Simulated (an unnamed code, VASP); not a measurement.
# HgS: VASP beside the unnamed code

Aim: how closely do two programs agree when they are given the same cell, functional and k mesh?

Calculated with the unnamed code; plane waves, with VASP 6.6.1 beside it; electric field gradients at LDA, electric field gradients at PBE and electric field gradients at PBEsol.

## (1) The starting structure

It takes space group P3_221 (No. 154, trigonal). Conventional cell: a = 4.431 Å, b = 4.431 Å, c = 9.746 Å, α = 90.00°, β = 90.00°, γ = 120.00°. Nearest to Hg lie 2 S at 2.36 Å. Nearest to S lie 2 Hg at 2.36 Å. Farther neighbours and most contacts between anions are not listed.

## (2) VASP: electric field gradients, LDA

Field gradients test the density near the nuclei, where the PAW reconstruction matters most.

Lines of VASP's logs that name or quote its potential files are left out.

File INCAR:

```
SYSTEM = HgS
PREC = Accurate
ENCUT = 400
EDIFF = 1E-07
NELM = 100
ISMEAR = -1
SIGMA = 0.05
LREAL = .FALSE.
ALGO = Normal
GGA = CA
NBANDS = 33
LORBIT = 11
LWAVE = .FALSE.
LCHARG = .FALSE.
KPAR = 2
LEFG = .TRUE.
ICORELEVEL = 1
LASPH = .TRUE.
```

File POSCAR:

```
HgS
1.0
    4.4307081365      0.0000000000      0.0000000000
   -2.2153540683      3.8371058030      0.0000000000
    0.0000000000      0.0000000000      9.7455910000
Hg S
3 3
Direct
    0.2310625660      0.0000000000      0.6666666700
    0.7689374340      0.7689374340      0.0000000000
    0.0000000000      0.2310625660      0.3333333300
    0.5525781370      0.0000000000      0.1666666700
    0.4474218630      0.4474218630      0.5000000000
    0.0000000000      0.5525781370      0.8333333300
```

File KPOINTS:

```
Automatic mesh
0
Gamma
9 9 4
0 0 0
```

Potentials, in the order of the species: Hg and S (PBE family, release 64).

The run is started by

```
$ mpirun -np 2 vasp_std
```

Numbers of over 12 decimals in the logs are rounded to 6 here.

Log:

```text
[banner, memory and clock lines left out]
running    2 mpi-ranks, on    1 nodes
 distrk:  each k-point on    1 cores,    2 groups
 distr:  one band on    1 cores,    1 groups

 POSCAR found type information on POSCAR HgS
 POSCAR found :  2 types and       6 ions
|                                                                             |
|               ----> ADVICE to this user running VASP <----                  |
|                                                                             |
|     You enforced a specific xc type in the INCAR file but a different       |
|     [... a line on the potential file left out ...]
|     I HOPE YOU KNOW WHAT YOU ARE DOING!                                     |
|                                                                             |

 LDA part: xc-table for (Slater(with rela. corr.)+CA(PZ))
 , standard interpolation
 POSCAR, INCAR and KPOINTS ok, starting setup
 FFT: planning ... GRIDC
 FFT: planning ... GRID_SOFT
 FFT: planning ... GRID
 WAVECAR not read
 entering main loop
       N       E                     dE             d eps       ncg     rms          rms(c)
DAV:   1     0.334500487310E+03    0.33450E+03   -0.21841E+04  2838   0.119E+03
DAV:   2     0.130121804513E+01   -0.33320E+03   -0.32428E+03  3196   0.316E+02
DAV:   3    -0.192735139278E+02   -0.20575E+02   -0.20452E+02  3425   0.766E+01
DAV:   4    -0.195478770461E+02   -0.27436E+00   -0.27396E+00  3228   0.910E+00
DAV:   5    -0.195525321314E+02   -0.46551E-02   -0.46532E-02  3460   0.120E+00    0.153E+01
DAV:   6    -0.175385335168E+02    0.20140E+01   -0.58582E+00  3680   0.231E+01    0.118E+01
DAV:   7    -0.175527507794E+02   -0.14217E-01   -0.15760E+00  3302   0.575E+00    0.531E+00
DAV:   8    -0.175223235709E+02    0.30427E-01   -0.16630E-01  3199   0.317E+00    0.956E-01
DAV:   9    -0.175172381281E+02    0.50854E-02   -0.25349E-02  3181   0.136E+00    0.158E-01
DAV:  10    -0.175173976973E+02   -0.15957E-03   -0.18543E-03  3226   0.220E-01    0.139E-01
DAV:  11    -0.175173948696E+02    0.28277E-05   -0.46698E-04  3251   0.166E-01    0.381E-02
DAV:  12    -0.175173817995E+02    0.13070E-04   -0.80880E-05  3206   0.733E-02    0.131E-02
DAV:  13    -0.175173822219E+02   -0.42243E-06   -0.33752E-06  3376   0.104E-02    0.672E-03
DAV:  14    -0.175173820514E+02    0.17047E-06   -0.70297E-07  3199   0.608E-03    0.198E-03
DAV:  15    -0.175173820526E+02   -0.12315E-08   -0.11523E-07  1584   0.173E-03
ion   1
     0.0000000    -0.0000000     9.0982167    -2.3558549    -0.0000000     4.5814651
     0.0000680    -0.0000000     9.0982166    -2.3558549    -0.0000000     4.5814650
     0.0000937    -0.0000000     9.0982164    -2.3558549    -0.0000000     4.5814649
     0.0001290    -0.0000000     9.0982162    -2.3558548    -0.0000000     4.5814648
     0.0001777    -0.0000000     9.0982158    -2.3558547    -0.0000000     4.5814646

     0.0000000    -0.0000001  -533.1569361   145.3207341     0.0000000  -280.1267297
     0.0000680    -0.0000001  -531.8407918   144.9670283     0.0000000  -279.4472572
     0.0000937    -0.0000001  -531.2048511   144.7960734     0.0000000  -279.1190420
     0.0001290    -0.0000001  -530.2303044   144.5340637     0.0000000  -278.6161268
     0.0001777    -0.0000001  -528.7433906   144.1342573     0.0000000  -277.8488910

ion   2
     0.0000000     3.9676651    -4.5491083    -2.3558549     7.8792868    -2.2907325
     0.0000680     3.9676651    -4.5491083    -2.3558549     7.8792867    -2.2907325
     0.0000937     3.9676650    -4.5491082    -2.3558549     7.8792866    -2.2907325
     0.0001290     3.9676649    -4.5491081    -2.3558548     7.8792864    -2.2907324
     0.0001777     3.9676647    -4.5491079    -2.3558547     7.8792860    -2.2907323

     0.0000000  -242.5968642   266.5784680   145.3207341  -461.7274508   140.0633647
     0.0000680  -242.0084238   265.9203959   144.9670283  -460.5876364   139.7236285
     0.0000937  -241.7241811   265.6024255   144.7960734  -460.0368956   139.5595209
     0.0001290  -241.2886437   265.1151522   144.5340637  -459.1929135   139.3080633
     0.0001777  -240.6241981   264.3716953   144.1342573  -457.9052083   138.9244454

ion   3
     0.0000000    -3.9676651    -4.5491083    -2.3558549    -7.8792868    -2.2907325
     0.0000680    -3.9676651    -4.5491083    -2.3558549    -7.8792867    -2.2907325
     0.0000937    -3.9676650    -4.5491082    -2.3558549    -7.8792866    -2.2907325
     0.0001290    -3.9676649    -4.5491081    -2.3558548    -7.8792864    -2.2907324
     0.0001777    -3.9676647    -4.5491079    -2.3558547    -7.8792860    -2.2907323

     0.0000000   242.5968640   266.5784680   145.3207341   461.7274508   140.0633647
     0.0000680   242.0084237   265.9203959   144.9670283   460.5876364   139.7236285
     0.0000937   241.7241809   265.6024255   144.7960735   460.0368956   139.5595209
     0.0001290   241.2886435   265.1151522   144.5340637   459.1929135   139.3080633
     0.0001777   240.6241979   264.3716953   144.1342573   457.9052083   138.9244454

ion   4
     0.0000000    -0.0000000    -6.0479344    -2.0640230     0.0000000    -3.8593747
     0.0000369    -0.0000000    -6.0479343    -2.0640230     0.0000000    -3.8593747
     0.0000508    -0.0000000    -6.0479343    -2.0640230     0.0000000    -3.8593747
     0.0000700    -0.0000000    -6.0479343    -2.0640230     0.0000000    -3.8593746
     0.0000964    -0.0000000    -6.0479342    -2.0640229     0.0000000    -3.8593746

     0.0000000    -0.0000000  -101.5239782   -35.9737335     0.0000000   -63.1193257
     0.0000369    -0.0000000  -101.5236858   -35.9736296     0.0000000   -63.1191444
     0.0000508    -0.0000000  -101.5235082   -35.9735665     0.0000000   -63.1190342
     0.0000700    -0.0000000  -101.5232130   -35.9734616     0.0000000   -63.1188510
     0.0000964    -0.0000000  -101.5227262   -35.9732886     0.0000000   -63.1185490

ion   5
     0.0000000    -3.3423165     3.0239672    -2.0640230    -5.2376648     1.9296873
     0.0000369    -3.3423165     3.0239672    -2.0640230    -5.2376648     1.9296873
     0.0000508    -3.3423165     3.0239672    -2.0640230    -5.2376647     1.9296873
     0.0000700    -3.3423165     3.0239671    -2.0640230    -5.2376647     1.9296873
     0.0000964    -3.3423164     3.0239671    -2.0640229    -5.2376646     1.9296873

     0.0000000   -54.6629396    50.7619891   -35.9737335   -87.9223442    31.5596629
     0.0000369   -54.6627825    50.7618429   -35.9736296   -87.9220910    31.5595722
     0.0000508   -54.6626871    50.7617541   -35.9735665   -87.9219372    31.5595171
     0.0000700   -54.6625284    50.7616065   -35.9734616   -87.9216815    31.5594255
     0.0000964   -54.6622669    50.7613631   -35.9732886   -87.9212600    31.5592745

ion   6
     0.0000000     3.3423165     3.0239672    -2.0640230     5.2376648     1.9296873
     0.0000369     3.3423165     3.0239672    -2.0640230     5.2376648     1.9296873
     0.0000508     3.3423165     3.0239672    -2.0640230     5.2376647     1.9296873
     0.0000700     3.3423165     3.0239671    -2.0640230     5.2376647     1.9296873
     0.0000964     3.3423164     3.0239671    -2.0640229     5.2376646     1.9296873

     0.0000000    54.6629395    50.7619891   -35.9737335    87.9223442    31.5596629
     0.0000369    54.6627825    50.7618429   -35.9736296    87.9220910    31.5595722
     0.0000508    54.6626870    50.7617541   -35.9735665    87.9219372    31.5595171
     0.0000700    54.6625284    50.7616065   -35.9734616    87.9216815    31.5594255
     0.0000964    54.6622669    50.7613631   -35.9732886    87.9212600    31.5592745

   1 F= -.17517382E+02 E0= -.17517382E+02  d E =-.214531E-08
```

Parts of OUTCAR (step 2):

```text
ion  position               nearest neighbor table
   1  0.231  0.000  0.667-   6 2.36   5 2.36   2 3.70   3 3.70
   2  0.769  0.769  0.000-   6 2.36   4 2.36   1 3.70   3 3.70
   3  0.000  0.231  0.333-   4 2.36   5 2.36   2 3.70   1 3.70
   4  0.553  0.000  0.167-   3 2.36   2 2.36
   5  0.447  0.447  0.500-   3 2.36   1 2.36
   6  0.000  0.553  0.833-   1 2.36   2 2.36

  LATTYP: Found a hexagonal cell.
 ALAT       =     4.4307081365
 C/A-ratio  =     2.1995560754

 Subroutine GETGRP returns: Found  6 space group operations
 (whereof  2 operations were pure point group operations)

The static configuration has the point symmetry C_2 .
 The point group associated with its full space group is D_3 .

 Found     43 irreducible k-points:

   k-points           NKPTS =     43   k-points in BZ     NKDIM =     43   number of bands    NBANDS=     33

   dimension x,y,z NGX =    30 NGY =   30 NGZ =   64
   dimension x,y,z NGXF=    60 NGYF=   60 NGZF=  128

   ENCUT  =  400.0 eV  29.40 Ry    5.42 a.u.   7.23  7.23 15.89*2*pi/ulx,y,z

   NELECT =      54.0000    total number of electrons

 k-points in reciprocal lattice and weights: Automatic mesh
   0.00000000  0.00000000  0.00000000       0.003
   0.11111111  0.00000000  0.00000000       0.019
   0.22222222  0.00000000  0.00000000       0.019
   0.33333333 -0.00000000  0.00000000       0.019
   0.44444444  0.00000000  0.00000000       0.019
   0.11111111  0.11111111  0.00000000       0.019
   0.22222222  0.11111111  0.00000000       0.037
   0.33333333  0.11111111  0.00000000       0.037
   0.44444444  0.11111111  0.00000000       0.019
[...]
0.33333333  0.22222222  0.50000000       0.037
   0.33333333  0.33333333  0.50000000       0.006

 the core state eigenenergies are
   1-  1s -83141.8985  2s -14729.4875  2p -12696.9177  3s  -3492.1938  3p  -2905.2364
       3d  -2288.9633  4s   -764.5252  4p   -572.1569  4d   -344.2570  4f    -91.5973
       5s   -113.6718  5p    -61.9655
   2-  1s -83141.8985  2s -14729.4875  2p -12696.9177  3s  -3492.1938  3p  -2905.2364
       3d  -2288.9633  4s   -764.5252  4p   -572.1569  4d   -344.2570  4f    -91.5973
       5s   -113.6718  5p    -61.9655
   3-  1s -83141.8985  2s -14729.4875  2p -12696.9177  3s  -3492.1938  3p  -2905.2364
       3d  -2288.9633  4s   -764.5252  4p   -572.1569  4d   -344.2570  4f    -91.5973
       5s   -113.6718  5p    -61.9655
   4-  1s  -2397.9760  2s   -204.0239  2p   -148.7987
   5-  1s  -2397.9760  2s   -204.0239  2p   -148.7987
   6-  1s  -2397.9760  2s   -204.0239  2p   -148.7987

 E-fermi :   1.5552

 k-point     1 :       0.0000    0.0000    0.0000
  band No.  band energies     occupation
    ...
     23      -0.6330      2.00000
     24      -0.6330      2.00000
     25       0.5220      2.00000
     26       0.5855      2.00000
     27       0.5855      2.00000
     28       2.3524      0.00000
     29       3.9648      0.00000
     30       3.9648      0.00000
     31       5.2136      0.00000
     32       5.2136      0.00000
    ...

 k-point     2 :       0.1111    0.0000    0.0000
  band No.  band energies     occupation
    ...
     23      -0.6659      2.00000
     24      -0.4567      2.00000
     25       0.3180      2.00000
     26       0.4305      2.00000
     27       0.5720      2.00000
     28       2.4787      0.00000
     29       4.1714      0.00000
     30       4.2498      0.00000
     31       4.9251      0.00000
     32       5.1428      0.00000
    ...

 k-point     3 :       0.2222    0.0000    0.0000
  band No.  band energies     occupation
    ...
     23      -0.8382      2.00000
     24      -0.6321      2.00000
     25      -0.1002      2.00000
     26       0.2510      2.00000
     27       0.4876      2.00000
     28       2.9523      0.00000
     29       4.0104      0.00000
     30       4.4573      0.00000
     31       4.5699      0.00000
     32       5.5686      0.00000
    ...

  Total       -3.2585678     -3.2585678     -3.6989677      0.0000000      0.0000000      0.0000000
  in kB      -31.5102785    -31.5102785    -35.7689361      0.0000000      0.0000000      0.0000000
  external PRESSURE =     -32.9298310 kB  Pullay stress =       0.0000000 kB

  energy-cutoff  :      400.00
  volume of cell :      165.69
      direct lattice vectors                 reciprocal lattice vectors
     4.430708136  0.000000000  0.000000000     0.225697557  0.130306545  0.000000000
    -2.215354068  3.837105803  0.000000000     0.000000000  0.260613090  0.000000000
     0.000000000  0.000000000  9.745591000     0.000000000  0.000000000  0.102610504

 POSITION                                       TOTAL-FORCE (eV/Angst)
 -----------------------------------------------------------------------------------
      1.02377      0.00000      6.49706        -0.001847     -0.000000     -0.000000
      1.70347      2.95049      0.00000         0.000924      0.001600      0.000000
     -0.51189      0.88661      3.24853         0.000924     -0.001600      0.000000
      2.44831      0.00000      1.62427         0.073077      0.000000      0.000000
      0.99120      1.71681      4.87280        -0.036539     -0.063287      0.000000
     -1.22416      2.12030      8.12133        -0.036539      0.063287     -0.000000
 -----------------------------------------------------------------------------------
    total drift:                               -0.000006      0.000042     -0.000000

  FREE ENERGIE OF THE ION-ELECTRON SYSTEM (eV)
  ---------------------------------------------------
  free  energy   TOTEN  =       -17.5173820526 eV

  energy  without entropy=      -17.5173820505  energy(sigma->0) =      -17.51738205

 Electric field gradients after diagonalization (V/A^2)
 (convention: |V_zz| > |V_xx| > |V_yy|)
----------------------------------------------------------------------
 ion       V_xx      V_yy      V_zz     asymmetry (V_yy - V_xx)/ V_zz
----------------------------------------------------------------------
   1     397.506   383.520  -781.026       0.018
   2     397.504   383.521  -781.025       0.018
   3     397.506   383.520  -781.026       0.018
   4     106.910    46.325  -153.234       0.395
   5     106.910    46.324  -153.234       0.395
   6     106.910    46.325  -153.234       0.395
----------------------------------------------------------------------

 total charge
# of ion       s       p       d       tot
------------------------------------------
    1        0.810   0.342   9.336  10.489
    2        0.810   0.342   9.336  10.489
    3        0.810   0.342   9.336  10.489
    4        1.343   2.270   0.000   3.613
    5        1.343   2.270   0.000   3.613
    6        1.343   2.270   0.000   3.613
--------------------------------------------------
tot          6.461   7.836  28.009  42.306

[... 3 further parts left out ...]
```

These are scalar-relativistic Kohn-Sham levels of the ground state, with no core hole, so they are not binding energies. The atoms bear forces, and field gradients depend strongly on their positions.

(Part 1 of 3 ends here.)

[Lines on the potential files, build, host, timing and source positions are cut from VASP's logs without a mark.]

[Logs are printed without paths, hosts, clocks, repeated set-up lines and the standing remarks that a program may print on its own settings, such as how far it seeks lower states.]

[Hosts, paths, dates, database ids (printed as entryN), source tags and the programs' standing remarks are cut or masked in the printed files.]
